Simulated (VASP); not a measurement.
# RbCaH3 (R-3m) in VASP: a series of runs, part 2 of 2

VASP 6.6.1. The steps go on from the part before.

## 3. Single point, r2SCAN

The input, POSCAR:

```
RbCaH3
1.0
    4.8119417222      1.2029854305      1.2029854305
    1.2029854305      4.8119417222      1.2029854305
    1.2029854305      1.2029854305      4.8119417222
Rb Ca H
1 1 3
Direct
    0.0000000000      0.0000000000      0.0000000000
    0.5000000000      0.5000000000      0.5000000000
    0.0000000000      0.5000000000      0.5000000000
    0.5000000000      0.0000000000      0.5000000000
    0.5000000000      0.5000000000      0.0000000000
```

The input, INCAR.step1:

```
SYSTEM = RbCaH3
PREC     = Accurate       ! precision mode
ENCUT    = 520            ! plane-wave cutoff, eV
ISMEAR   = 0              ! smearing method
SIGMA    = 0.05           ! smearing width, eV
LREAL    = .False.        ! projectors in reciprocal space
LASPH    = .True.         ! aspherical terms in the spheres
NELM     = 100            ! most SCF steps
NBANDS   = 19             ! bands
GGA      = PE             ! functional
ALGO     = Normal         ! electronic algorithm
EDIFF    = 1E-4           ! SCF threshold, eV
LWAVE    = .True.         ! write WAVECAR
LCHARG   = .False.        ! write CHGCAR
```

The input, INCAR.step2:

```
SYSTEM = RbCaH3
PREC     = Accurate       ! precision mode
ENCUT    = 520            ! plane-wave cutoff, eV
EDIFF    = 1E-6           ! SCF threshold, eV
ISMEAR   = 0              ! smearing method
SIGMA    = 0.05           ! smearing width, eV
LREAL    = .False.        ! projectors in reciprocal space
LASPH    = .True.         ! aspherical terms in the spheres
NELM     = 100            ! most SCF steps
ALGO     = Normal         ! electronic algorithm
ISIF     = 2              ! what is computed and relaxed
LWAVE    = .False.        ! write WAVECAR
LCHARG   = .False.        ! write CHGCAR
METAGGA  = R2SCAN         ! meta-GGA
LMIXTAU  = .True.       
NBANDS   = 19             ! bands
ISTART   = 1
```

The input, KPOINTS:

```
regular mesh
0
Gamma
  6 6 6
  0 0 0
```

Potentials or basis: VASP PAW PBE potentials, release 64 (Rb_sv, Ca_sv, H).

The run is started by

```bash
cat potpaw_PBE.64/Rb_sv/POTCAR potpaw_PBE.64/Ca_sv/POTCAR potpaw_PBE.64/H/POTCAR > POTCAR
cp INCAR.step1 INCAR
mpirun -np 1 vasp_std > vasp.out
cp INCAR.step2 INCAR
mpirun -np 1 vasp_std > vasp.out
```

OUTCAR:

```text
SYSTEM = RbCaH3
   PREC = Accurate
   ENCUT = 520
   EDIFF = 1E-6
   ISMEAR = 0
   LREAL = .False.
   LASPH = .True.
   NELM = 100
   ISIF = 2
   METAGGA = R2SCAN
   ISTART = 1

 ion  position               nearest neighbor table
   1  0.000  0.000  0.000-   3 2.55   4 2.55   3 2.55   5 2.55   4 2.55   5 2.55   2 3.61   2 3.61
                             2 3.61   2 3.61   2 3.61   2 3.61
   2  0.500  0.500  0.500-   1 3.61   1 3.61   1 3.61   1 3.61   1 3.61   1 3.61
   3  0.000  0.500  0.500-   1 2.55   1 2.55
[... 734 lines left out ...]
  --------------------------------------------------------------------------------------
  -------------------------------------------------------------------------------------
  Total        1.0146462      1.0146462      1.0146462     -5.4928918     -5.4928918     -5.4928918
  in kB       17.2922043     17.2922043     17.2922043    -93.6131296    -93.6131296    -93.6131296
  external PRESSURE =      17.2922043 kB  Pullay stress =       0.0000000 kB

 VOLUME and BASIS-vectors are now :
 -----------------------------------------------------------------------------
  energy-cutoff  :      520.00
  volume of cell :       94.01
      direct lattice vectors                 reciprocal lattice vectors
     4.811941722  1.202985431  1.202985431     0.230907017 -0.046181403 -0.046181403
     1.202985431  4.811941722  1.202985431    -0.046181403  0.230907017 -0.046181403
     1.202985431  1.202985431  4.811941722    -0.046181403 -0.046181403  0.230907017

 POSITION                                       TOTAL-FORCE (eV/Angst)
 -----------------------------------------------------------------------------------
      0.00000      0.00000      0.00000         0.000000     -0.000000      0.000000
      3.60896      3.60896      3.60896        -0.000000      0.000000      0.000000
      1.20299      3.00746      3.00746         0.000000     -0.000000      0.000000
      3.00746      1.20299      3.00746         0.000000     -0.000000      0.000000
      3.00746      3.00746      1.20299         0.000000     -0.000000      0.000000
 -----------------------------------------------------------------------------------
    total drift:                               -0.000000      0.000000     -0.000000

  FREE ENERGIE OF THE ION-ELECTRON SYSTEM (eV)
  ---------------------------------------------------
  free  energy   TOTEN  =       -30.2668600539 eV

  energy  without entropy=      -30.2668600539  energy(sigma->0) =      -30.26686005
```

OUTCAR.step1:

```text
SYSTEM = RbCaH3
   PREC = Accurate
   ENCUT = 520
   ISMEAR = 0
   LREAL = .False.
   LASPH = .True.
[... 762 lines left out ...]
      1.20299      3.00746      3.00746        -0.000000      0.000000     -0.000000
      3.00746      1.20299      3.00746        -0.000000      0.000000     -0.000000
      3.00746      3.00746      1.20299        -0.000000      0.000000     -0.000000
 -----------------------------------------------------------------------------------
    total drift:                               -0.000000      0.000000     -0.000000

  FREE ENERGIE OF THE ION-ELECTRON SYSTEM (eV)
  ---------------------------------------------------
  free  energy   TOTEN  =       -11.6459436406 eV

  energy  without entropy=      -11.6459335244  energy(sigma->0) =      -11.64593858
```

OSZICAR.step1:

```text
N       E                     dE             d eps       ncg     rms          rms(c)
DAV:   1     0.142711699406E+03    0.14271E+03   -0.10299E+04  1216   0.104E+03
DAV:   2    -0.503520853560E+01   -0.14775E+03   -0.14442E+03  1452   0.254E+02
DAV:   3    -0.140615276427E+02   -0.90263E+01   -0.89959E+01  2185   0.540E+01
DAV:   4    -0.142358218519E+02   -0.17429E+00   -0.17411E+00  1644   0.689E+00
DAV:   5    -0.142426358210E+02   -0.68140E-02   -0.68135E-02  1833   0.876E-01    0.955E+00
DAV:   6    -0.121690580123E+02    0.20736E+01   -0.18974E+00  1402   0.541E+00    0.567E+00
DAV:   7    -0.116190155855E+02    0.55004E+00   -0.27430E+00  1430   0.584E+00    0.213E+00
DAV:   8    -0.116992122565E+02   -0.80197E-01   -0.66378E-01  1422   0.367E+00    0.112E+00
DAV:   9    -0.116504416666E+02    0.48771E-01   -0.80549E-02  1468   0.126E+00    0.434E-01
DAV:  10    -0.116445134116E+02    0.59283E-02   -0.47628E-02  1631   0.834E-01    0.130E-01
DAV:  11    -0.116457433124E+02   -0.12299E-02   -0.35283E-03  1664   0.266E-01    0.987E-02
DAV:  12    -0.116459854498E+02   -0.24214E-03   -0.12351E-03  1360   0.182E-01    0.522E-02
DAV:  13    -0.116459436406E+02    0.41809E-04   -0.30451E-04  1405   0.863E-02
   1 F= -.11645944E+02 E0= -.11645939E+02  d E =-.101162E-04
```

Wall time 5.9 min (1 thread of AMD EPYC 7R13, shared host); peak memory 0.29 GiB.

Results:

```
Free energy            : -30.2669 eV
Pressure               : 1.7 GPa
Band gap on the k mesh : 0.46 eV (least direct gap 0.73 eV)
```

Levels at points of the mesh, in eV from the valence-band top:
```csv
k point,band 8,band 9,band 10,band 11,band 12,band 13,band 14,band 15
"(0.00, 0.00, 0.00)",-11.16,-4.60,-1.23,-1.23,1.17,2.42,2.42,5.71
"(0.50, 0.00, 0.00)",-11.22,-2.60,-2.33,-0.51,2.27,2.70,3.32,3.60
"(0.50, 0.50, 0.50)",-11.18,-3.69,-0.69,-0.69,0.46,2.84,2.84,3.67
"(0.50, 0.50, 0.00)",-11.23,-2.62,-1.99,0.00,0.73,2.74,3.07,3.35
```

Caveat: the PAW data sets were made with another functional, which shifts forces and pressure a little.

## 4. Single point, r2SCAN

Edit POSCAR of step 3 so:

```diff
@@ -2,5 +2,5 @@
 1.0
-    4.8119417222      1.2029854305      1.2029854305
-    1.2029854305      4.8119417222      1.2029854305
-    1.2029854305      1.2029854305      4.8119417222
+    4.6041932179     -0.4926996432     -0.4926996432
+   -0.4926996432      4.6041932179     -0.4926996432
+   -0.4926996432     -0.4926996432      4.6041932179
 Rb Ca H
```

Edit INCAR.step1 of step 3 so:

```diff
@@ -7,3 +7,3 @@
 LASPH    = .True.         ! aspherical terms in the spheres
-NELM     = 100            ! most SCF steps
+NELM     = 60             ! most SCF steps
 NBANDS   = 19             ! bands
```

Edit INCAR.step2 of step 3 so:

```diff
@@ -8,3 +8,3 @@
 LASPH    = .True.         ! aspherical terms in the spheres
-NELM     = 100            ! most SCF steps
+NELM     = 60             ! most SCF steps
 ALGO     = Normal         ! electronic algorithm
```

The input, KPOINTS:

```
Automatic mesh
0
Gamma
  6 6 6
  0 0 0
```

The run is started by

```bash
cat potpaw_PBE.64/Rb_sv/POTCAR potpaw_PBE.64/Ca_sv/POTCAR potpaw_PBE.64/H/POTCAR > POTCAR
cp INCAR.step1 INCAR
mpirun -np 1 vasp_std > vasp.out
cp INCAR.step2 INCAR
mpirun -np 1 vasp_std > vasp.out
```

Wall time 4.2 min (1 thread of AMD EPYC 7R13, shared host); peak memory 0.25 GiB.

The run converged. Its results:

| Property | Result |
| --- | --- |
| Free energy | -32.8519 eV |
| Pressure | -0.3 GPa |
| Band gap on the k mesh | 2.75 eV (least direct gap 3.05 eV) |

Stress tensor (GPa, compression positive):
```
-0.31  4.83  4.83
 4.83 -0.31  4.83
 4.83  4.83 -0.31
```

Levels at points of the mesh, in eV from the valence-band top:
```csv
k point,band 8,band 9,band 10,band 11,band 12,band 13,band 14,band 15
"(0.00, 0.00, 0.00)",-10.91,-3.60,-1.12,-1.12,4.40,4.99,4.99,7.12
"(0.50, 0.00, 0.00)",-10.91,-2.30,-1.54,-0.85,4.98,5.17,5.23,5.50
"(0.50, 0.50, 0.00)",-10.93,-1.99,-1.38,-0.30,2.75,3.94,4.35,5.43
"(0.50, 0.50, 0.50)",-11.02,-1.58,-1.58,0.00,3.58,3.58,5.13,5.39
```

Caveat: the PAW data sets were made with another functional, which shifts forces and pressure a little. A k mesh can miss the band edges.

## 5. Single point, r2SCAN

Edit POSCAR of step 4 so:

```diff
@@ -2,5 +2,5 @@
 1.0
-    4.6041932179     -0.4926996432     -0.4926996432
-   -0.4926996432      4.6041932179     -0.4926996432
-   -0.4926996432     -0.4926996432      4.6041932179
+    4.6091238099      0.5541761766      0.5541761766
+    0.5541761766      4.6091238099      0.5541761766
+    0.5541761766      0.5541761766      4.6091238099
 Rb Ca H
```

The input, INCAR.step1:

```
SYSTEM = RbCaH3
ALGO = Normal
EDIFF = 1E-4
ENCUT = 520
GGA = PE
ISMEAR = 0
LASPH = .True.
LCHARG = .False.
LREAL = .False.
LWAVE = .True.
NBANDS = 19
NELM = 60
PREC = Accurate
SIGMA = 0.05
```

The input, INCAR.step2:

```
SYSTEM = RbCaH3
ALGO = Normal
EDIFF = 1E-7
ENCUT = 520
ISIF = 2
ISMEAR = 0
ISTART = 1
LASPH = .True.
LCHARG = .False.
LMIXTAU = .True.
LREAL = .False.
LWAVE = .False.
METAGGA = R2SCAN
NBANDS = 19
NELM = 60
PREC = Accurate
SIGMA = 0.05
```

The input, KPOINTS:

```
k-points
0
Gamma
  6 6 6
  0 0 0
```

Potentials or basis: VASP PAW PBE potentials, release 64 (Rb_sv, Ca_sv, H).

The run is started by

```bash
cat potpaw_PBE.64/Rb_sv/POTCAR potpaw_PBE.64/Ca_sv/POTCAR potpaw_PBE.64/H/POTCAR > POTCAR
cp INCAR.step1 INCAR
mpirun -np 1 vasp_std > vasp.out
cp INCAR.step2 INCAR
mpirun -np 1 vasp_std > vasp.out
```

OUTCAR:

```text
SYSTEM = RbCaH3
   EDIFF = 1E-7
   ENCUT = 520
   ISIF = 2
   ISMEAR = 0
   ISTART = 1
   LASPH = .True.
   LREAL = .False.
   METAGGA = R2SCAN
   NELM = 60
   PREC = Accurate

 ion  position               nearest neighbor table
   1  0.000  0.000  0.000-   3 2.87   4 2.87   3 2.87   5 2.87   4 2.87   5 2.87   2 3.70   2 3.70
                             2 3.70   2 3.70   2 3.70   2 3.70
   2  0.500  0.500  0.500-   1 3.70   1 3.70   1 3.70   1 3.70   1 3.70   1 3.70
   3  0.000  0.500  0.500-   1 2.87   1 2.87
[... 734 lines left out ...]
  --------------------------------------------------------------------------------------
  -------------------------------------------------------------------------------------
  Total       -0.1079240     -0.1079240     -0.1079240     -2.4002896     -2.4002896     -2.4002896
  in kB       -1.8393054     -1.8393054     -1.8393054    -40.9071628    -40.9071628    -40.9071628
  external PRESSURE =      -1.8393054 kB  Pullay stress =       0.0000000 kB

 VOLUME and BASIS-vectors are now :
 -----------------------------------------------------------------------------
  energy-cutoff  :      520.00
  volume of cell :       94.01
      direct lattice vectors                 reciprocal lattice vectors
     4.609123810  0.554176177  0.554176177     0.222708989 -0.023903321 -0.023903321
     0.554176177  4.609123810  0.554176177    -0.023903321  0.222708989 -0.023903321
     0.554176177  0.554176177  4.609123810    -0.023903321 -0.023903321  0.222708989

 POSITION                                       TOTAL-FORCE (eV/Angst)
 -----------------------------------------------------------------------------------
      0.00000      0.00000      0.00000         0.000000     -0.000000      0.000000
      2.85874      2.85874      2.85874        -0.000000      0.000000     -0.000000
      0.55418      2.58165      2.58165         0.000000     -0.000000      0.000000
      2.58165      0.55418      2.58165         0.000000     -0.000000      0.000000
      2.58165      2.58165      0.55418         0.000000     -0.000000      0.000000
 -----------------------------------------------------------------------------------
    total drift:                                0.000000      0.000000      0.000000

  FREE ENERGIE OF THE ION-ELECTRON SYSTEM (eV)
  ---------------------------------------------------
  free  energy   TOTEN  =       -32.9554867526 eV

  energy  without entropy=      -32.9554867526  energy(sigma->0) =      -32.95548675
```

OSZICAR.step1:

```text
N       E                     dE             d eps       ncg     rms          rms(c)
DAV:   1     0.146329785110E+03    0.14633E+03   -0.10366E+04  1216   0.104E+03
DAV:   2    -0.598712188464E+01   -0.15232E+03   -0.14957E+03  1388   0.260E+02
DAV:   3    -0.154806101105E+02   -0.94935E+01   -0.94583E+01  2099   0.562E+01
DAV:   4    -0.158675677835E+02   -0.38696E+00   -0.38654E+00  1688   0.848E+00
DAV:   5    -0.158799640818E+02   -0.12396E-01   -0.12395E-01  1840   0.121E+00    0.727E+00
DAV:   6    -0.145323503262E+02    0.13476E+01   -0.12474E+00  1354   0.422E+00    0.399E+00
DAV:   7    -0.141308634352E+02    0.40149E+00   -0.16833E+00  1391   0.464E+00    0.144E+00
DAV:   8    -0.141592459046E+02   -0.28382E-01   -0.20971E-01  1655   0.202E+00    0.363E-01
DAV:   9    -0.141548710714E+02    0.43748E-02   -0.13445E-02  1453   0.556E-01    0.119E-01
DAV:  10    -0.141552795314E+02   -0.40846E-03   -0.25792E-03  1756   0.263E-01    0.408E-02
DAV:  11    -0.141554020964E+02   -0.12256E-03   -0.23845E-04  1138   0.852E-02    0.398E-02
DAV:  12    -0.141553601590E+02    0.41937E-04   -0.19136E-04  1130   0.549E-02
   1 F= -.14155360E+02 E0= -.14155360E+02  d E =-.268598E-22
```

It took 4.8 min on 1 thread of AMD EPYC 7R13, shared host; peak memory 0.26 GiB.

What came out:

```
Free energy            : -32.9555 eV
Pressure               : -0.2 GPa
Band gap on the k mesh : 2.85 eV
```

Stress tensor (GPa, compression positive):
```
-0.18 -4.09 -4.09
-4.09 -0.18 -4.09
-4.09 -4.09 -0.18
```

Levels at points of the mesh, in eV from the valence-band top:
```csv
k point,band 8,band 9,band 10,band 11,band 12,band 13,band 14,band 15
"(0.00, 0.00, 0.00)",-10.40,-3.39,-0.80,-0.80,4.83,4.83,5.21,7.23
"(0.50, 0.00, 0.00)",-10.41,-2.00,-1.29,-0.47,5.26,5.28,5.47,5.50
"(0.50, 0.50, 0.00)",-10.43,-1.72,-1.04,0.00,2.85,4.41,4.83,5.87
"(0.50, 0.50, 0.50)",-10.47,-1.84,-0.29,-0.29,3.25,4.64,4.64,5.61
```

Caveat: the PAW data sets were made with another functional, which shifts forces and pressure a little.

## 6. The runs side by side

```tsv
cell	gap on the mesh (eV)	pressure (GPa)
a = 4.961 Å, angles 109.5°, 5 atoms	1.40	4.0
a = 5.104 Å, angles 60.0°, 5 atoms	0.46	1.7
a = 4.657 Å, angles 101.4°, 5 atoms	2.75	-0.3
a = 4.675 Å, angles 75.7°, 5 atoms	2.85	-0.2
```

Alike in all rows: task single point; level r2SCAN; potentials or basis VASP PAW PBE potentials, release 64 (Rb_sv, Ca_sv, H); no spin polarisation; k mesh 6 × 6 × 6; cutoff (eV) 520; smearing gaussian 0.05 eV.

Caveats: the PAW data sets were made with another functional, which shifts forces and pressure a little; the cell stands under pressure (at least some runs).

Absolute energies hang on the potentials; compare differences alone.
